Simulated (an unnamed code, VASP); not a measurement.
**BaMgVO3 in VASP and in the unnamed code**

```
CELL_PARAMETERS angstrom
2.83028 -2.81569 0.00000
2.83028 2.81569 0.00000
-2.13308 0.00000 5.20971
ATOMIC_POSITIONS crystal
Ba 0.87790 0.87790 0.04801
V 0.58320 0.58320 0.42256
Mg 0.18936 0.18936 0.65507
O 0.34034 0.34034 0.03082
O 0.63894 0.12025 0.53844
O 0.12025 0.63894 0.53844
```

Change from the starting cell: volume scaled by 0.98.

Alike in both runs: task single point; functional PBE; k mesh 7 × 7 × 5; occupations fermi-dirac, width 0.05 eV; collinear spin, ferromagnetic start.

|  | VASP | unnamed code |
| --- | --- | --- |
| version | VASP 6.6.1 | unnamed code |
| potentials or method | VASP PAW PBE potentials, release 64 (Ba_sv, V_sv, Mg, O) | unnamed-code PAW |
| plane-wave cutoff (eV) | 520 | 420 |
| valence electrons in the cell | 43 | 51 |

```tsv
	VASP	unnamed code	unnamed code less VASP
gap on the k mesh at the Fermi level (eV)	none	0.04	-
pressure (GPa)	1.3	0.3	-0.95
largest component of the traceless stress (GPa)	2.51	2.80	+0.288
rms of the force components (eV/Å)	0.148	0.154	+0.0065
net moment per atom (μB)	0.50	0.50	0.000
size of the moment on the site where the two differ most (μB)	2.38	1.94	-0.445
```

Site moments also hang on the region over which each program counts them. Atom by atom the forces differ by 0.028 eV/Å (rms over components). A gap of «none» marks a metal or a gap that the smearing closes. The two sets of potentials don't hold the same shells in valence.

Caveats: semilocal functionals often make such compounds metallic where correlation or magnetic order opens a gap, which also shifts bond lengths (VASP); odd divisions of the mesh miss points on the zone boundary, where band edges often lie, so the gap on the mesh can be too wide (unnamed code); the pressure holds a Pulay correction of +0.4 GPa for the finite cutoff (unnamed code); spin-orbit coupling is left out, which moves the levels of the heavy elements (unnamed code). Spin-orbit coupling is left out, which matters for the levels of Ba.

Time and hardware:

|  | VASP | unnamed code |
| --- | --- | --- |
| wall time | not given | 37 s |
| run on | 1 core | 2 threads |
| processor | AMD EPYC 9R45 (Zen 5) | Arm Neoverse V2 |
| launch command | `mpirun -np 1 vasp_std > vasp.out` | `dft run input.yaml --threads 2 --pin off --max-ram 5120MiB --backend cpu --events-out ev --progress --plain --runs-dir out` |

Each run was timed once on a shared host, so it is rough. A time includes anything else that the run computed. The unnamed code was a development build. These times show the scale of the cost.
